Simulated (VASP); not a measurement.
# NiTe2 (Melonite) with r2SCAN + rVV10: from relaxation to properties, part 5 of 6

Aim: relax NiTe2 (Melonite) with r2SCAN + rVV10, compute its properties on that cell and hold them against experiment. The start is a cell from a database of measured crystal structures.

VASP 6.6.1, plane waves and PAW; the level of theory is named at each step.

Still holding for the runs below: The cell holds one magnetic atom, so no antiferromagnetic order fits into it.

So far. Step 4 (Band structure (r2SCAN + rVV10)): There is no gap at this level. Step 5 (Density of states (r2SCAN + rVV10)): The finer mesh and the other smearing move the Fermi level by +0.07 eV from the 8×8×5 run, one measure of the sampling error in the zero of the bands above. Of the states within 0.3 eV of the Fermi level, the largest shares in the PAW spheres are Ni d 35 % and Te p 29 %. The relaxed cell has a = 3.858, c = 5.256 Å (conventional setting).

The database entry behind the starting cell differs from later determinations by our own check (c about 0.7 % long), so it need not match the best structure at ambient conditions.

### Step 6. Zone-centre phonons (r2SCAN + rVV10)

Level of this step: r2SCAN with rVV10, spin-polarised from a ferromagnetic start; plane waves and PAW (Ni, Te) (VASP).

Zone-centre modes test whether the atoms sit at a minimum within this cell. IBRION = 6 takes the force constants from differences of forces between displaced cells, so the forces must be tight.

Input file INCAR:

```
SYSTEM = NiTe2
PREC = Accurate
ENCUT = 400
EDIFF = 1E-08
NELM = 100
ISMEAR = 1
SIGMA = 0.2
LREAL = .FALSE.
ALGO = Normal
METAGGA = R2SCAN
LUSE_VDW = .TRUE.
IVDW_NL = 2
BPARAM = 11.95
CPARAM = 0.0093
LASPH = .TRUE.
NBANDS = 18
ISPIN = 2
MAGMOM = 0.227 0.005 0.005
LMAXMIX = 4
LORBIT = 11
LWAVE = .FALSE.
LCHARG = .FALSE.
KPAR = 2
IBRION = 6
NFREE = 2
POTIM = 0.015
ISIF = 2
NSW = 1
```

Input file POSCAR:

```
NiTe2
1.0
    3.8581122831      0.0000000000      0.0000000000
   -1.9290561415      3.3412232478      0.0000000000
    0.0000000000      0.0000000000      5.2562378398
Ni Te
1 2
Direct
    0.0000000000      0.0000000000      0.0000000000
    0.3333333333      0.6666666667      0.2478303056
    0.6666666667      0.3333333333      0.7521696944
```

Input file KPOINTS:

```
Automatic mesh
0
Gamma
12 12 8
0 0 0
```

Potentials, in the order of the species: Ni and Te (PBE family, release 64).

The run is started by

```console
$ mpirun -np 2 vasp_std
```

The log of the run:

```text
[... set-up lines as in an earlier step ...]
 entering main loop
       N       E                     dE             d eps       ncg     rms          rms(c)
Total rVV10 correction in eV:      0.5391406    29.8114347
Total rVV10 correction in eV:      0.5391406    29.8114347
DAV:   1     0.506735856666E+02    0.50674E+02   -0.76979E+03  9472   0.920E+02
DAV:   2    -0.603194790618E+02   -0.11099E+03   -0.10635E+03 10206   0.213E+02
DAV:   3    -0.669530039834E+02   -0.66335E+01   -0.64994E+01 11750   0.590E+01
DAV:   4    -0.670803777425E+02   -0.12737E+00   -0.12716E+00 11712   0.804E+00
DAV:   5    -0.670835446900E+02   -0.31669E-02   -0.31668E-02 11844   0.131E+00    0.140E+01
Total rVV10 correction in eV:      0.5214630    29.8114365
Total rVV10 correction in eV:      0.5214630    29.8114365
DAV:   6    -0.680848453295E+02   -0.10013E+01   -0.40918E+01 10108   0.117E+02    0.223E+01
Total rVV10 correction in eV:      0.5288314    29.8114371
Total rVV10 correction in eV:      0.5288314    29.8114371
DAV:   7    -0.630784255940E+02    0.50064E+01   -0.75472E+00 12014   0.662E+01    0.670E+00
Total rVV10 correction in eV:      0.5302527    29.8114368
Total rVV10 correction in eV:      0.5302527    29.8114368
DAV:   8    -0.630529768148E+02    0.25449E-01   -0.30410E+00 11934   0.312E+01    0.509E+00
Total rVV10 correction in eV:      0.5294091    29.8114366
Total rVV10 correction in eV:      0.5294091    29.8114366
DAV:   9    -0.629316588456E+02    0.12132E+00   -0.59184E-01 11832   0.119E+01    0.136E+00
Total rVV10 correction in eV:      0.5303922    29.8114367
Total rVV10 correction in eV:      0.5303922    29.8114367
DAV:  10    -0.629305700323E+02    0.10888E-02   -0.47128E-02 13600   0.283E+00    0.707E-01
Total rVV10 correction in eV:      0.5319161    29.8114367
Total rVV10 correction in eV:      0.5319161    29.8114367
DAV:  11    -0.629314731817E+02   -0.90315E-03   -0.48989E-03 11684   0.544E-01    0.243E-01
Total rVV10 correction in eV:      0.5323279    29.8114367
Total rVV10 correction in eV:      0.5323279    29.8114367
DAV:  12    -0.629315367610E+02   -0.63579E-04   -0.11613E-04 12408   0.110E-01    0.144E-01
Total rVV10 correction in eV:      0.5324097    29.8114367
Total rVV10 correction in eV:      0.5324097    29.8114367
DAV:  13    -0.629314839692E+02    0.52792E-04   -0.32000E-05 10790   0.107E-01    0.923E-02
Total rVV10 correction in eV:      0.5326443    29.8114367
Total rVV10 correction in eV:      0.5326443    29.8114367
DAV:  14    -0.629314309138E+02    0.53055E-04   -0.13658E-04 11776   0.214E-01    0.155E-02
Total rVV10 correction in eV:      0.5326779    29.8114367
Total rVV10 correction in eV:      0.5326779    29.8114367
DAV:  15    -0.629314349111E+02   -0.39974E-05   -0.18328E-05 11894   0.329E-02    0.686E-03
Total rVV10 correction in eV:      0.5326794    29.8114367
Total rVV10 correction in eV:      0.5326794    29.8114367
DAV:  16    -0.629314356077E+02   -0.69658E-06   -0.81935E-07 12476   0.104E-02    0.497E-03
Total rVV10 correction in eV:      0.5326885    29.8114367
Total rVV10 correction in eV:      0.5326885    29.8114367
DAV:  17    -0.629314361144E+02   -0.50674E-06   -0.23490E-06 11752   0.222E-02    0.465E-03
Total rVV10 correction in eV:      0.5326957    29.8114367
Total rVV10 correction in eV:      0.5326957    29.8114367
DAV:  18    -0.629314363765E+02   -0.26205E-06   -0.19306E-06 14354   0.187E-02    0.360E-03
Total rVV10 correction in eV:      0.5326980    29.8114367
Total rVV10 correction in eV:      0.5326980    29.8114367
DAV:  19    -0.629314365505E+02   -0.17403E-06   -0.17745E-06 13638   0.188E-02    0.236E-03
Total rVV10 correction in eV:      0.5326968    29.8114367
Total rVV10 correction in eV:      0.5326968    29.8114367
DAV:  20    -0.629314366718E+02   -0.12126E-06   -0.57135E-06 11708   0.356E-02    0.139E-03
Total rVV10 correction in eV:      0.5326944    29.8114367
Total rVV10 correction in eV:      0.5326944    29.8114367
DAV:  21    -0.629314368703E+02   -0.19848E-06   -0.51645E-07 11298   0.905E-03    0.136E-03
Total rVV10 correction in eV:      0.5326942    29.8114367
Total rVV10 correction in eV:      0.5326942    29.8114367
DAV:  22    -0.629314368957E+02   -0.25388E-07   -0.61906E-08  7240   0.381E-03    0.790E-04
Total rVV10 correction in eV:      0.5326931    29.8114367
Total rVV10 correction in eV:      0.5326931    29.8114367
DAV:  23    -0.629314369085E+02   -0.12800E-07   -0.19020E-07 12858   0.564E-03    0.360E-04
Total rVV10 correction in eV:      0.5326931    29.8114367
Total rVV10 correction in eV:      0.5326931    29.8114367
DAV:  24    -0.629314369109E+02   -0.24756E-08   -0.16838E-08  6246   0.131E-03
Total rVV10 correction in eV:      0.5326930    29.8114367
Total rVV10 correction in eV:      0.5326930    29.8114367
Total rVV10 correction in eV:      0.5326927    29.8114367
Total rVV10 correction in eV:      0.5326927    29.8114367
   1 F= -.62931437E+02 E0= -.62930201E+02  d E =-.370821E-02  mag=     0.0000
 Found     4 degrees of freedom:
 Finite differences POTIM= 0.01500 DOF=   4
 bond charge predicted
       N       E                     dE             d eps       ncg     rms          rms(c)
Total rVV10 correction in eV:      0.5327007    29.8114367
Total rVV10 correction in eV:      0.5327007    29.8114367
DAV:   1    -0.629286553802E+02    0.27815E-02   -0.10198E+00 23728   0.598E+00    0.191E-01
Total rVV10 correction in eV:      0.5326695    29.8114358
Total rVV10 correction in eV:      0.5326695    29.8114358
DAV:   2    -0.629304231972E+02   -0.17678E-02   -0.66922E-03 25332   0.747E-01    0.104E-01
Total rVV10 correction in eV:      0.5327244    29.8114358
Total rVV10 correction in eV:      0.5327244    29.8114358
DAV:   3    -0.629304829946E+02   -0.59797E-04   -0.75354E-04 26486   0.501E-01    0.113E-01
Total rVV10 correction in eV:      0.5326902    29.8114358
Total rVV10 correction in eV:      0.5326902    29.8114358
DAV:   4    -0.629304001230E+02    0.82872E-04   -0.37348E-04 25292   0.375E-01    0.445E-02
Total rVV10 correction in eV:      0.5327045    29.8114358
Total rVV10 correction in eV:      0.5327045    29.8114358
DAV:   5    -0.629304132371E+02   -0.13114E-04   -0.59315E-05 24890   0.738E-02    0.646E-03
Total rVV10 correction in eV:      0.5327009    29.8114358
Total rVV10 correction in eV:      0.5327009    29.8114358
DAV:   6    -0.629304126633E+02    0.57378E-06   -0.20898E-06 33692   0.131E-02    0.322E-03
Total rVV10 correction in eV:      0.5326977    29.8114358
Total rVV10 correction in eV:      0.5326977    29.8114358
DAV:   7    -0.629304124761E+02    0.18717E-06   -0.19811E-07 24828   0.371E-03    0.132E-03
Total rVV10 correction in eV:      0.5326960    29.8114358
Total rVV10 correction in eV:      0.5326960    29.8114358
DAV:   8    -0.629304124154E+02    0.60669E-07   -0.75950E-08 25732   0.241E-03    0.282E-04
Total rVV10 correction in eV:      0.5326958    29.8114358
Total rVV10 correction in eV:      0.5326958    29.8114358
DAV:   9    -0.629304124181E+02   -0.26450E-08   -0.40965E-09 12734   0.470E-04
Total rVV10 correction in eV:      0.5326956    29.8114358
Total rVV10 correction in eV:      0.5326956    29.8114358
Total rVV10 correction in eV:      0.5326956    29.8114358
Total rVV10 correction in eV:      0.5326956    29.8114358
   2 F= -.62930412E+02 E0= -.62929178E+02  d E =-.370286E-02  mag=     0.0000
[...]
3 F= -.62930412E+02 E0= -.62929178E+02  d E =-.370288E-02  mag=     0.0000
[...]
4 F= -.62930642E+02 E0= -.62929410E+02  d E =-.369495E-02  mag=     0.0000
[...]
5 F= -.62930642E+02 E0= -.62929410E+02  d E =-.369489E-02  mag=     0.0000
[...]
6 F= -.62931016E+02 E0= -.62929802E+02  d E =-.363998E-02  mag=     0.0000
[...]
7 F= -.62931016E+02 E0= -.62929803E+02  d E =-.364004E-02  mag=    -0.0000
[...]
8 F= -.62930278E+02 E0= -.62929044E+02  d E =-.370038E-02  mag=    -0.0000
 Finite differences progress:
  Degree of freedom:   4/  4
  Displacement:        1/  2
  Total:               7/  8
 bond charge predicted
       N       E                     dE             d eps       ncg     rms          rms(c)
Total rVV10 correction in eV:      0.5330746    29.8114367
Total rVV10 correction in eV:      0.5330746    29.8114367
DAV:   1    -0.629284537309E+02    0.18241E-02   -0.33159E-01  9570   0.318E+00    0.203E-01
Total rVV10 correction in eV:      0.5331955    29.8114368
Total rVV10 correction in eV:      0.5331955    29.8114368
DAV:   2    -0.629310112706E+02   -0.25575E-02   -0.12757E-02 10370   0.799E-01    0.856E-02
Total rVV10 correction in eV:      0.5331506    29.8114368
Total rVV10 correction in eV:      0.5331506    29.8114368
DAV:   3    -0.629310887574E+02   -0.77487E-04   -0.35799E-04 12634   0.270E-01    0.991E-02
Total rVV10 correction in eV:      0.5331691    29.8114368
Total rVV10 correction in eV:      0.5331691    29.8114368
DAV:   4    -0.629310716142E+02    0.17143E-04   -0.18177E-04 10826   0.257E-01    0.716E-02
Total rVV10 correction in eV:      0.5331522    29.8114368
Total rVV10 correction in eV:      0.5331522    29.8114368
DAV:   5    -0.629310774745E+02   -0.58603E-05   -0.33299E-05 10522   0.109E-01    0.532E-02
Total rVV10 correction in eV:      0.5331488    29.8114368
Total rVV10 correction in eV:      0.5331488    29.8114368
DAV:   6    -0.629310834063E+02   -0.59318E-05   -0.98826E-06 10520   0.273E-02    0.169E-02
Total rVV10 correction in eV:      0.5331469    29.8114368
Total rVV10 correction in eV:      0.5331469    29.8114368
DAV:   7    -0.629310835825E+02   -0.17615E-06   -0.66236E-07 12740   0.674E-03    0.109E-02
Total rVV10 correction in eV:      0.5331453    29.8114368
Total rVV10 correction in eV:      0.5331453    29.8114368
DAV:   8    -0.629310836935E+02   -0.11098E-06   -0.82330E-08 10430   0.292E-03    0.251E-03
Total rVV10 correction in eV:      0.5331449    29.8114368
Total rVV10 correction in eV:      0.5331449    29.8114368
DAV:   9    -0.629310837080E+02   -0.14597E-07   -0.55762E-09  5518   0.848E-04    0.135E-03
Total rVV10 correction in eV:      0.5331446    29.8114368
Total rVV10 correction in eV:      0.5331446    29.8114368
DAV:  10    -0.629310837122E+02   -0.41446E-08   -0.15644E-09  5088   0.348E-04
Total rVV10 correction in eV:      0.5331442    29.8114368
Total rVV10 correction in eV:      0.5331442    29.8114368
Total rVV10 correction in eV:      0.5331444    29.8114368
Total rVV10 correction in eV:      0.5331444    29.8114368
   9 F= -.62931084E+02 E0= -.62929861E+02  d E =-.366718E-02  mag=     0.0000
 Finite differences progress:
  Degree of freedom:   4/  4
  Displacement:        2/  2
  Total:               8/  8
```

Run time: 65 min. Hardware: 2 MPI ranks of Intel Xeon Platinum 8488C (Sapphire Rapids), shared host; peak memory 2.5 GiB.

From OUTCAR (step 6):

```text
   k-points           NKPTS =    131   k-points in BZ     NKDIM =    131   number of bands    NBANDS=     18

   NELECT =      22.0000    total number of electrons

 E-fermi :   8.1476

 spin component 1
 k-point     1 :       0.0000    0.0000    0.0000
  band No.  band energies     occupation
    ...
      4       4.2195      1.00000
      5       4.2195      1.00000
      6       5.7121      1.00000
      7       5.7121      1.00000
      8       6.2067      1.00000
      9       8.3061      0.01189
     10       8.3061      0.01189
     11       9.0438     -0.00000
     12       9.0438     -0.00000
     13      10.5527     -0.00000
    ...

 k-point     2 :       0.0833   -0.0000    0.0000
  band No.  band energies     occupation
    ...
      6       5.6682      1.00000
      7       5.6791      1.00000
      8       6.1720      1.00000
      9       7.5681      1.00016
     10       7.8848      1.03437
     11       8.9318     -0.00000
     12       9.3880     -0.00000
     13      10.4530     -0.00000
     14      12.6461      0.00000
     15      14.1726      0.00000
    ...

  Total       -0.0559914     -0.0559914      0.1749381     -0.0000000      0.0000000     -0.0000000
  in kB       -1.3239662     -1.3239662      4.1365619     -0.0000000      0.0000000     -0.0000000
  external PRESSURE =       0.4962098 kB  Pullay stress =       0.0000000 kB

 POSITION                                       TOTAL-FORCE (eV/Angst)
 -----------------------------------------------------------------------------------
      0.00000      0.00000      0.00000         0.000000      0.000000     -0.059736
     -0.00000      2.22748      1.28766        -0.000000      0.000000      0.075004
      1.92906      1.11374      3.95358         0.000000      0.000000     -0.015268
 -----------------------------------------------------------------------------------
    total drift:                                0.000000     -0.000000      0.000003

  FREE ENERGIE OF THE ION-ELECTRON SYSTEM (eV)
  ---------------------------------------------------
  free  energy   TOTEN  =       -62.9310837122 eV

  energy  without entropy=      -62.9274165289  energy(sigma->0) =      -62.92986132

 Eigenvectors and eigenvalues of the dynamical matrix
 ----------------------------------------------------

   1 f  =    6.726019 THz    42.260822 2PiTHz  224.355835 cm-1    27.816566 meV
             X         Y         Z           dx          dy          dz
      0.000000  0.000000  0.000000     0.736363    0.523625    0.000000
     -0.000000  2.227482  1.302655    -0.246912   -0.175578   -0.000000
      1.929056  1.113741  3.953583    -0.246912   -0.175578   -0.000000

   2 f  =    6.726019 THz    42.260822 2PiTHz  224.355835 cm-1    27.816566 meV
             X         Y         Z           dx          dy          dz
      0.000000  0.000000  0.000000     0.523625   -0.736363   -0.000000
     -0.000000  2.227482  1.302655    -0.175578    0.246912   -0.000000
      1.929056  1.113741  3.953583    -0.175578    0.246912    0.000000

   3 f  =    6.194328 THz    38.920111 2PiTHz  206.620545 cm-1    25.617671 meV
             X         Y         Z           dx          dy          dz
      0.000000  0.000000  0.000000    -0.000000    0.000000   -0.896240
     -0.000000  2.227482  1.302655     0.000000   -0.000000    0.313651
      1.929056  1.113741  3.953583    -0.000000    0.000000    0.313651

   4 f  =    4.267997 THz    26.816614 2PiTHz  142.365043 cm-1    17.651008 meV
             X         Y         Z           dx          dy          dz
      0.000000  0.000000  0.000000    -0.000000   -0.000000   -0.000000
     -0.000000  2.227482  1.302655     0.000000    0.000000    0.707107
      1.929056  1.113741  3.953583    -0.000000   -0.000000   -0.707107

   5 f  =    2.373978 THz    14.916146 2PiTHz   79.187394 cm-1     9.817981 meV
             X         Y         Z           dx          dy          dz
      0.000000  0.000000  0.000000    -0.000000    0.000000   -0.000000
     -0.000000  2.227482  1.302655    -0.576262   -0.409783   -0.000000
      1.929056  1.113741  3.953583     0.576262    0.409783   -0.000000

   6 f  =    2.373978 THz    14.916146 2PiTHz   79.187394 cm-1     9.817981 meV
             X         Y         Z           dx          dy          dz
      0.000000  0.000000  0.000000     0.000000   -0.000000    0.000000
     -0.000000  2.227482  1.302655    -0.409783    0.576262    0.000000
      1.929056  1.113741  3.953583     0.409783   -0.576262    0.000000

   7 f/i=    0.029339 THz     0.184341 2PiTHz    0.978637 cm-1     0.121335 meV
             X         Y         Z           dx          dy          dz
      0.000000  0.000000  0.000000     0.172859   -0.392055    0.000000
     -0.000000  2.227482  1.302655     0.257757   -0.584609    0.000000
      1.929056  1.113741  3.953583     0.257757   -0.584609    0.000000

   8 f/i=    0.029339 THz     0.184341 2PiTHz    0.978637 cm-1     0.121335 meV
             X         Y         Z           dx          dy          dz
      0.000000  0.000000  0.000000     0.392055    0.172859   -0.000000
     -0.000000  2.227482  1.302655     0.584609    0.257757   -0.000000
      1.929056  1.113741  3.953583     0.584609    0.257757   -0.000000

   9 f/i=    0.076913 THz     0.483256 2PiTHz    2.565530 cm-1     0.318085 meV
             X         Y         Z           dx          dy          dz
      0.000000  0.000000  0.000000    -0.000000   -0.000000   -0.443569
     -0.000000  2.227482  1.302655    -0.000000   -0.000000   -0.633737
      1.929056  1.113741  3.953583    -0.000000   -0.000000   -0.633737

 ELASTIC MODULI CONTR FROM IONIC RELAXATION (kBar)
 Direction    XX          YY          ZZ          XY          YZ          ZX
 --------------------------------------------------------------------------------
 XX        -234.9701    -64.9046   -262.2514     -0.0000    164.8862      0.0000
 YY         -64.9046   -234.9701   -262.2514     -0.0000   -164.8862     -0.0000
 ZZ        -262.2514   -262.2514   -458.6967     -0.0000      0.0000      0.0000
 XY          -0.0000     -0.0000     -0.0000    -85.0328     -0.0000    164.8785
 YZ         164.8862   -164.8862      0.0000     -0.0000   -319.7291     -0.0000
 ZX           0.0000     -0.0000      0.0000    164.8785     -0.0000   -319.6992
 --------------------------------------------------------------------------------

 magnetization (x)
# of ion       s       p       d       tot
------------------------------------------
    1       -0.000  -0.000   0.000   0.000
    2        0.000  -0.000  -0.000  -0.000
    3        0.000  -0.000  -0.000  -0.000
--------------------------------------------------
tot          0.000  -0.000   0.000   0.000

[... 7 parts as in an earlier step ...]

[... 9 further parts left out ...]
```

CONTCAR:

```
NiTe2
   1.00000000000000
     3.8581122831000001    0.0000000000000000    0.0000000000000000
    -1.9290561415000000    3.3412232477999999    0.0000000000000000
     0.0000000000000000    0.0000000000000000    5.2562378397999998
  Ni              Te
     1     2
Direct
     0.0000000000000000    0.0000000000000000    0.0000000000000000
     0.3333333332999970    0.6666666667000029    0.2449765534568921
     0.6666666667000030    0.3333333332999970    0.7521696944000027
```

The last energy, forces, stress and levels in OUTCAR belong to the last displaced cell, not to the cell of POSCAR.

This step gave:

```yaml
bands: 18
pressure_of_the_cell: -0.1997 GPa
largest_force_of_the_cell: 0.02720 eV/Å
```

The modes at Γ (shares of kinetic energy by element, %):

```csv
mode,frequency (cm⁻¹),symmetry,Ni %,Te %
1,-2.6,acoustic,20,80
2,-1.0,acoustic,18,82
3,-1.0,acoustic,18,82
4,79.2,Eg,0,100
5,79.2,Eg,0,100
6,142.4,A1g,0,100
7,206.6,A2u,80,20
8,224.4,Eu,82,18
9,224.4,Eu,82,18
```

Displacements in mode 4 (79.2 cm⁻¹), the largest set to 1:
```
Ni1  0.00  0.00  0.00
Te2 -0.71  1.00  0.00
Te3  0.71 -1.00  0.00
```

Displacements in mode 8 (224.4 cm⁻¹), the largest set to 1:
```
Ni1  0.71 -1.00  0.00
Te2 -0.16  0.23  0.00
Te3 -0.16  0.23  0.00
```

The three acoustic modes lie within 2.6 cm⁻¹ of zero, and all others are real. By the characters of their eigenvectors the optical modes sort into (cm⁻¹) Raman active: Eg 79, A1g 142; infrared active: A2u 207, Eu 224. With a centre of inversion no mode is active in both.

(Part 5 of 6 ends here.)

[Lines on the potential files, build, host, timing and source positions are cut from VASP's logs without a mark.]

[Logs are printed without paths, hosts, clocks, repeated set-up lines and the standing remarks that a program may print on its own settings, such as how far it seeks lower states.]

[Hosts, paths, dates, database ids (printed as entryN), source tags and the programs' standing remarks are cut or masked in the printed files.]

[A measured line is paired with the nearest computed mode of its activity, which favours agreement.]

[In band tables of VASP the shares of atoms and orbitals are scaled to a sum of 1 inside the atoms' spheres.]
